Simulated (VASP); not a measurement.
Input of a VASP 6.6.1 run:

Contents of INCAR:

```
SYSTEM = TiSiO3
ALGO = Fast ; EDIFF = 1E-7
EDIFFG = -0.05 ; ENCUT = 600
GGA = PS ; IBRION = 2
ISIF = 3 ; ISMEAR = 0
LASPH = .TRUE. ; LCHARG = .FALSE.
LREAL = .FALSE. ; LWAVE = .FALSE.
NELM = 100 ; NSW = 80
PREC = Accurate ; SIGMA = 0.1
```

The input KPOINTS:

```
k-points
0
G
  6 6 6
  0 0 0
```

File POSCAR:

```
TiSiO3
1.0
    3.6861882792      0.0000000000      0.0000000000
    0.0000000000      3.6861882792      0.0000000000
    0.0000000000      0.0000000000      4.0768083896
Ti Si O
1 1 3
Direct
    0.5000000000      0.5000000000      0.5830608239
    0.0000000000      0.0000000000      0.1234081450
    0.0000000000      0.5000000000      0.4940329011
    0.5000000000      0.0000000000      0.4940329011
    0.5000000000      0.5000000000      0.9956652388
```

Potentials or basis: VASP PAW PBE potentials, release 64 (Ti_sv, Si, O).

Command:

```bash
$ cat potpaw_PBE.64/Ti_sv/POTCAR potpaw_PBE.64/Si/POTCAR potpaw_PBE.64/O/POTCAR > POTCAR
$ mpirun -np 1 vasp_std > vasp.out
```

(1) Predict the relaxed volume.

(2) What does it give for the band gap on the k mesh?

(3) Predict the space group after relaxing (to 0.05 Å).

Results:

(1) 12.10 Å³/atom.

(2) 0.66 eV, indirect (least direct gap 1.52 eV).

(3) P4mm (No. 99).

Caveat: the PAW data sets were made with another functional, which shifts forces and pressure a little.

Time and hardware: the PBEsol cell relaxation behind this (5 atoms in its input) took 21 min of wall time on one MPI rank of Intel Xeon Platinum 8559C (Emerald Rapids). The host was shared with other jobs.
